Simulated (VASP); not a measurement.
# CdSe (Cadmoselite): structure and properties in VASP

Aim: relax CdSe (Cadmoselite) with PBE + D3(BJ), compute its properties on that cell and hold them against experiment. The steps: full relaxation (PBE + D3(BJ)), second relaxation, single point with fields (PBE + D3(BJ)), band structure (PBE + D3(BJ)), density of states (PBE + D3(BJ)), vibrations at Γ (PBE + D3(BJ)), optical spectrum (PBE + D3(BJ)), band structure (PBE + D3(BJ) + SOC), bands along the symmetry lines (HSE06) and bands along the symmetry lines (TB-mBJ). The start is a cell from a database of measured crystal structures.

Program: VASP 6.6.1. Level of theory: PBE with D3(BJ); plane waves and PAW (Cd, Se), in the first sound run; inputs show where later runs differ. Results are calculated unless marked as measured.

Experimental background.

“PDFgetX3: A rapid and highly automatable program for processing powder diffraction data into total scattering pair distribution functions” (2012, arxiv:1211.7126) reports for CdSe, wurtzite, by X-ray total scattering PDF refinement (bulk CdSe powder, reprocessed earlier synchrotron data): lattice constant a (hexagonal a, PDFgetX3 refinement) 4.2996 Å [bulk sample; PDF refinement value without reported uncertainty; measurement temperature …]; lattice constant c (hexagonal c, PDFgetX3 refinement) 7.0113 Å [bulk sample; PDF refinement value without reported uncertainty; measurement temperature …].

## Step 1: The structure

Before any relaxation, the start is as follows. Symmetry: P6_3mc, No. 186, hexagonal system. The conventional cell has a = 4.299 Å, b = 4.299 Å, c = 7.010 Å, α = 90.00°, β = 90.00°, γ = 120.00°. Nearest to Cd lie 4 Se at 2.63 to 2.64 Å. Nearest to Se lie 4 Cd at 2.63 to 2.64 Å. Farther neighbours and most contacts between anions are not listed.

As a file:

```xyz
4
Lattice="4.2990 0.0000 0.0000 -2.1495 3.7230 0.0000 0.0000 0.0000 7.0100" Properties=species:S:1:pos:R:3 pbc="T T T"
Cd    0.0000    2.4820    0.0000
Cd    2.1495    1.2410    3.5050
Se    0.0000    2.4820    2.6413
Se    2.1495    1.2410    6.1463
```

## Step 2: Full relaxation (PBE + D3(BJ))

Properties are meant for the cell that this level of theory prefers, so cell and atoms are relaxed first (ISIF = 3) until forces and stress are small; EDIFFG sets the threshold. PBE, the usual starting point, adds the gradient of the density. A dispersion term adds the long-range attraction that semilocal functionals lack. D3 with Becke-Johnson damping keeps a finite attraction at short range.

Input file INCAR:

```
SYSTEM = CdSe
PREC = Accurate
ENCUT = 400
EDIFF = 1E-06
NELM = 100
ISMEAR = 0
SIGMA = 0.05
LREAL = .FALSE.
ALGO = Normal
GGA = PE
IVDW = 12
NBANDS = 24
LORBIT = 11
LWAVE = .FALSE.
LCHARG = .FALSE.
KPAR = 4
IBRION = 2
NSW = 60
ISIF = 3
EDIFFG = -0.01
```

Input file POSCAR:

```
CdSe
1.0
    4.2990000000      0.0000000000      0.0000000000
   -2.1495000000      3.7230432109      0.0000000000
    0.0000000000      0.0000000000      7.0100000000
Cd Se
2 2
Direct
    0.3333333333      0.6666666667      0.0000000000
    0.6666666667      0.3333333333      0.5000000000
    0.3333333333      0.6666666667      0.3767900000
    0.6666666667      0.3333333333      0.8767900000
```

Input file KPOINTS:

```
Automatic mesh
0
Gamma
6 6 3
0 0 0
```

PAW data sets: Cd and Se (PBE family, release 64).

On the command line:

```bash
mpirun -np 4 vasp_std
```

Log:

```text
[banner, memory and clock lines left out]
running    4 mpi-ranks, on    1 nodes
 distrk:  each k-point on    1 cores,    4 groups
 distr:  one band on    1 cores,    1 groups

 POSCAR found type information on POSCAR CdSe
 POSCAR found :  2 types and       4 ions
 LDA part: xc-table for (Slater+PW92), standard interpolation
 POSCAR, INCAR and KPOINTS ok, starting setup
 FFT: planning ... GRIDC
 FFT: planning ... GRID_SOFT
 FFT: planning ... GRID
 WAVECAR not read
 entering main loop
       N       E                     dE             d eps       ncg     rms          rms(c)
DAV:   1     0.205727174437E+03    0.20573E+03   -0.14928E+04   680   0.110E+03
DAV:   2    -0.229920675822E+01   -0.20803E+03   -0.20341E+03   816   0.301E+02
DAV:   3    -0.116032966204E+02   -0.93041E+01   -0.92868E+01   768   0.654E+01
DAV:   4    -0.116630425167E+02   -0.59746E-01   -0.59730E-01   800   0.511E+00
DAV:   5    -0.116635228620E+02   -0.48035E-03   -0.48034E-03   800   0.402E-01    0.893E+00
DAV:   6    -0.109437096323E+02    0.71981E+00   -0.14534E+00   808   0.118E+01    0.700E+00
DAV:   7    -0.109096316706E+02    0.34078E-01   -0.59696E-01   792   0.405E+00    0.257E+00
DAV:   8    -0.109070881271E+02    0.25435E-02   -0.65319E-02   720   0.266E+00    0.388E-01
DAV:   9    -0.109071198527E+02   -0.31726E-04   -0.85764E-03   776   0.112E+00    0.117E-01
DAV:  10    -0.109072531498E+02   -0.13330E-03   -0.95877E-04   728   0.352E-01    0.740E-02
DAV:  11    -0.109073453584E+02   -0.92209E-04   -0.20625E-04   736   0.877E-02    0.214E-02
DAV:  12    -0.109073404515E+02    0.49069E-05   -0.60206E-05   880   0.840E-02    0.982E-03
DAV:  13    -0.109073416331E+02   -0.11816E-05   -0.13734E-05   720   0.365E-02    0.443E-03
DAV:  14    -0.109073418590E+02   -0.22589E-06   -0.87220E-07   552   0.475E-03
   1 F= -.12186156E+02 E0= -.12186156E+02  d E =-.121862E+02
 curvature:   0.00 expect dE= 0.000E+00 dE for cont linesearch  0.000E+00
 trial: gam= 0.00000 g(F)=  0.283E-03 g(S)=  0.141E-01 ort = 0.000E+00 (trialstep = 0.100E+01)
 search vector abs. value=  0.143E-01
 bond charge predicted
       N       E                     dE             d eps       ncg     rms          rms(c)
DAV:   1    -0.111092553445E+02   -0.20191E+00   -0.36787E+00   720   0.194E+01    0.321E+00
DAV:   2    -0.109631583227E+02    0.14610E+00   -0.38384E-01   720   0.742E+00    0.108E+00
DAV:   3    -0.109474926508E+02    0.15666E-01   -0.37575E-02   744   0.161E+00    0.966E-01
DAV:   4    -0.109445295092E+02    0.29631E-02   -0.42027E-03   688   0.359E-01    0.180E-01
DAV:   5    -0.109442672066E+02    0.26230E-03   -0.98885E-04   856   0.341E-01    0.438E-02
DAV:   6    -0.109442762249E+02   -0.90183E-05   -0.12207E-04   712   0.893E-02    0.163E-02
DAV:   7    -0.109442788557E+02   -0.26308E-05   -0.32976E-06   696   0.104E-02    0.535E-03
DAV:   8    -0.109442797059E+02   -0.85017E-06   -0.84141E-07   512   0.797E-03
   2 F= -.12190773E+02 E0= -.12190773E+02  d E =-.461689E-02
[...]
3 F= -.12191429E+02 E0= -.12191429E+02  d E =-.527251E-02
[...]
4 F= -.12191427E+02 E0= -.12191427E+02  d E =-.527085E-02
[...]
5 F= -.12191473E+02 E0= -.12191473E+02  d E =-.454605E-04
[...]
6 F= -.12191550E+02 E0= -.12191550E+02  d E =-.122796E-03
[...]
7 F= -.12191556E+02 E0= -.12191556E+02  d E =-.128397E-03
 curvature:  -2.36 expect dE=-0.178E-03 dE for cont linesearch -0.233E-06
 trial: gam= 1.37816 g(F)=  0.541E-05 g(S)=  0.703E-04 ort = 0.230E-05 (trialstep = 0.492E+00)
 search vector abs. value=  0.183E-03
 bond charge predicted
       N       E                     dE             d eps       ncg     rms          rms(c)
DAV:   1    -0.109363235562E+02   -0.54384E-03   -0.76124E-03   672   0.590E-01    0.629E-02
DAV:   2    -0.109362399801E+02    0.83576E-04   -0.17605E-04   816   0.140E-01    0.295E-02
DAV:   3    -0.109362131410E+02    0.26839E-04   -0.38444E-05   760   0.464E-02    0.172E-02
DAV:   4    -0.109362074990E+02    0.56420E-05   -0.87396E-06   832   0.235E-02    0.446E-03
DAV:   5    -0.109362072888E+02    0.21018E-06   -0.11465E-06   368   0.112E-02
   8 F= -.12191584E+02 E0= -.12191584E+02  d E =-.287344E-04
 trial-energy change:   -0.000029  1 .order   -0.000028   -0.000039   -0.000018
 step:   0.9162(harm=  0.9162)  dis= 0.00071  next Energy=   -12.191592 (dE=-0.361E-04)
 reached required accuracy - stopping structural energy minimisation
```

Elapsed: 33 s, on 4 MPI ranks of AMD EPYC 7R43, shared host; peak memory 0.69 GiB; 2.1 min of CPU time.

The logs omit lines about the potential files and the build; timing stands in the text.

Parts of OUTCAR (step 2):

```text
ion  position               nearest neighbor table
   1  0.333  0.667  0.000-   4 2.63   4 2.63   4 2.63   3 2.64
   2  0.667  0.333  0.500-   3 2.63   3 2.63   3 2.63   4 2.64
   3  0.333  0.667  0.377-   2 2.63   2 2.63   2 2.63   1 2.64
   4  0.667  0.333  0.877-   1 2.63   1 2.63   1 2.63   2 2.64

  LATTYP: Found a hexagonal cell.
 ALAT       =     4.2990000000
 C/A-ratio  =     1.6306117702

 Subroutine GETGRP returns: Found 12 space group operations
 (whereof  6 operations were pure point group operations)

The static configuration has the point symmetry C_3v.
 The point group associated with its full space group is C_6v.

 Found     14 irreducible k-points:

   k-points           NKPTS =     14   k-points in BZ     NKDIM =     14   number of bands    NBANDS=     24

   dimension x,y,z NGX =    28 NGY =   28 NGZ =   48
   dimension x,y,z NGXF=    56 NGYF=   56 NGZF=   96

   ENCUT  =  400.0 eV  29.40 Ry    5.42 a.u.   7.01  7.01 11.43*2*pi/ulx,y,z

   NELECT =      36.0000    total number of electrons

 k-points in reciprocal lattice and weights: Automatic mesh
   0.00000000  0.00000000  0.00000000       0.009
   0.16666667  0.00000000  0.00000000       0.056
   0.33333333  0.00000000  0.00000000       0.056
   0.50000000  0.00000000  0.00000000       0.028
   0.16666667  0.16666667  0.00000000       0.056
   0.33333333  0.16666667  0.00000000       0.111
   0.33333333  0.33333333  0.00000000       0.019
   0.00000000  0.00000000  0.33333333       0.019
   0.16666667  0.00000000  0.33333333       0.111
[...]
0.33333333  0.16666667  0.33333333       0.222
   0.33333333  0.33333333  0.33333333       0.037

 Edisp (eV)   -1.25578

 average (electrostatic) potential at core
       1 -40.0588       2 -40.0588       3 -56.5183       4 -56.5183

 E-fermi :   1.0804

 k-point     1 :       0.0000    0.0000    0.0000
  band No.  band energies     occupation
    ...
     14       0.0990      2.00000
     15       0.0990      2.00000
     16       0.7939      2.00000
     17       0.8457      2.00000
     18       0.8457      2.00000
     19       1.4764      0.00000
     20       3.0388      0.00000
     21       6.7018      0.00000
     22       6.7018      0.00000
     23       6.9756      0.00000
    ...

 k-point     2 :       0.1667    0.0000    0.0000
  band No.  band energies     occupation
    ...
     14      -0.9236      2.00000
     15      -0.5484      2.00000
     16      -0.2131      2.00000
     17       0.5918      2.00000
     18       0.6575      2.00000
     19       2.7958      0.00000
     20       3.9819      0.00000
     21       6.0862      0.00000
     22       7.0590      0.00000
     23       7.0636      0.00000
    ...

 k-point     3 :       0.3333    0.0000    0.0000
  band No.  band energies     occupation
    ...
     14      -2.1662      2.00000
     15      -1.7523      2.00000
     16      -0.7369      2.00000
     17       0.0089      2.00000
     18       0.2859      2.00000
     19       3.7935      0.00000
     20       4.2890      0.00000
     21       5.8946      0.00000
     22       6.6482      0.00000
     23       7.3264      0.00000
    ...

 Edisp (eV)   -1.25538

  Total      -0.01803    -0.01803     0.03096     0.00000     0.00000     0.00000
  in kB      -0.25332    -0.25332     0.43497     0.00000     0.00000     0.00000
  external pressure =       -0.02 kB  Pullay stress =        0.00 kB

  energy-cutoff  :      400.00
  volume of cell :      114.03
      direct lattice vectors                 reciprocal lattice vectors
     4.320255207  0.000000000  0.000000000     0.231467807  0.133638001 -0.000000000
    -2.160127604  3.741450760 -0.000000000     0.000000000  0.267276002 -0.000000000
     0.000000000  0.000000000  7.054815476     0.000000000  0.000000000  0.141747152

 POSITION                                       TOTAL-FORCE (eV/Angst)
 -----------------------------------------------------------------------------------
     -0.00000      2.49430      0.00524        -0.000000     -0.000000     -0.003625
      2.16013      1.24715      3.53265        -0.000000     -0.000000     -0.003625
     -0.00000      2.49430      2.65294         0.000000      0.000000      0.003625
      2.16013      1.24715      6.18035         0.000000      0.000000      0.003625
 -----------------------------------------------------------------------------------
    total drift:                               -0.000000      0.000000     -0.000617

  FREE ENERGIE OF THE ION-ELECTRON SYSTEM (eV)
  ---------------------------------------------------
  free  energy   TOTEN  =       -12.1915844778 eV

  energy  without entropy=      -12.1915844778  energy(sigma->0) =      -12.19158448

 reached required accuracy - stopping structural energy minimisation

 total charge
# of ion       s       p       d       tot
------------------------------------------
    1        0.441   0.307   9.551  10.299
    2        0.441   0.307   9.551  10.299
    3        1.443   2.393   0.021   3.858
    4        1.443   2.393   0.021   3.858
--------------------------------------------------
tot          3.770   5.400  19.144  28.314

[... 3 further parts left out ...]
```

CONTCAR:

```
CdSe
   1.00000000000000
     4.3202552072008178    0.0000000000000000    0.0000000000000000
    -2.1601276036004089    3.7414507602990641   -0.0000000000000000
     0.0000000000000000    0.0000000000000000    7.0548154764606972
  Cd              Se
     2     2
Direct
     0.3333333332999970    0.6666666667000030    0.0007434535156331
     0.6666666667000030    0.3333333332999970    0.5007434535156332
     0.3333333332999970    0.6666666667000030    0.3760465464843667
     0.6666666667000030    0.3333333332999970    0.8760465464843665
```

The gap is read on the k-mesh alone, so it is an upper bound where the band edges lie off the mesh. The run keeps the 12 symmetry operations of its start, so it cannot find a distortion of lower symmetry.

The steps of the relaxation:

| step | energy less that of the first step (eV) | largest force (eV/Å) | pressure (GPa) | volume (Å³) |
| --- | --- | --- | --- | --- |
| 1 | 0.0000 | 0.0383 | 0.89 | 112.20 |
| 2 | -0.0046 | 0.0076 | -0.30 | 114.74 |
| 3 | -0.0053 | 0.0151 | -0.01 | 114.07 |
| 4 | -0.0053 | 0.0156 | 0.00 | 114.03 |
| 5 | -0.0053 | 0.0113 | 0.01 | 114.03 |
| 6 | -0.0054 | 0.0018 | 0.02 | 114.01 |
| 7 | -0.0054 | 0.0053 | 0.03 | 114.00 |
| 8 | -0.0054 | 0.0036 | 0.00 | 114.03 |

| conventional cell, symmetrised | before | after | change |
| --- | --- | --- | --- |
| a (Å) | 4.299 | 4.320 | +0.5 % |
| b (Å) | 4.299 | 4.320 | +0.5 % |
| c (Å) | 7.010 | 7.055 | +0.6 % |
| volume (Å³/atom) | 28.05 | 28.51 | +1.6 % |

Final coordinates:

```xyz
4
Lattice="4.3203 0.0000 0.0000 -2.1601 3.7415 0.0000 0.0000 0.0000 7.0548" Properties=species:S:1:pos:R:3 pbc="T T T"
Cd    0.0000    2.4943    0.0052
Cd    2.1601    1.2472    3.5327
Se    0.0000    2.4943    2.6529
Se    2.1601    1.2472    6.1803
```

A gap read on the k-mesh alone can miss the band edges.

Numbers from this step:

| Quantity | Value |
| --- | --- |
| electrons | 36 |
| bands | 24 |
| irreducible k-points | 14 |
| symmetry operations | 12 |
| free energy (TOTEN) | -12.19 eV |
| Fermi energy | 1.080 eV |
| pressure | -0.002389 GPa |
| metallic | no |
| valence top at k | 0, 0, 0 |
| conduction bottom at k | 0, 0, 0 |
| least direct gap at k | 0, 0, 0 |
| SCF cycles over all ionic steps | 52 |
| gap on the k-mesh | 0.6307 eV |
| least direct gap on the k-mesh | 0.6307 eV |

It ends with a largest force of 0.004 eV/Å and a pressure of 0.00 GPa. The volume lies +1.6 % from that of the database's start.

(Part 1 of 7 ends here.)

[Lines on the potential files, build, host, timing and source positions are cut from VASP's logs without a mark.]

[Logs are printed without paths, hosts, clocks, repeated set-up lines and the standing remarks that a program may print on its own settings, such as how far it seeks lower states.]

[Hosts, paths, dates, database ids (printed as entryN), source tags and the programs' standing remarks are cut or masked in the printed files.]

[A measured line is paired with the nearest computed mode of its activity, which favours agreement.]

[In band tables of VASP the shares of atoms and orbitals are scaled to a sum of 1 inside the atoms' spheres.]
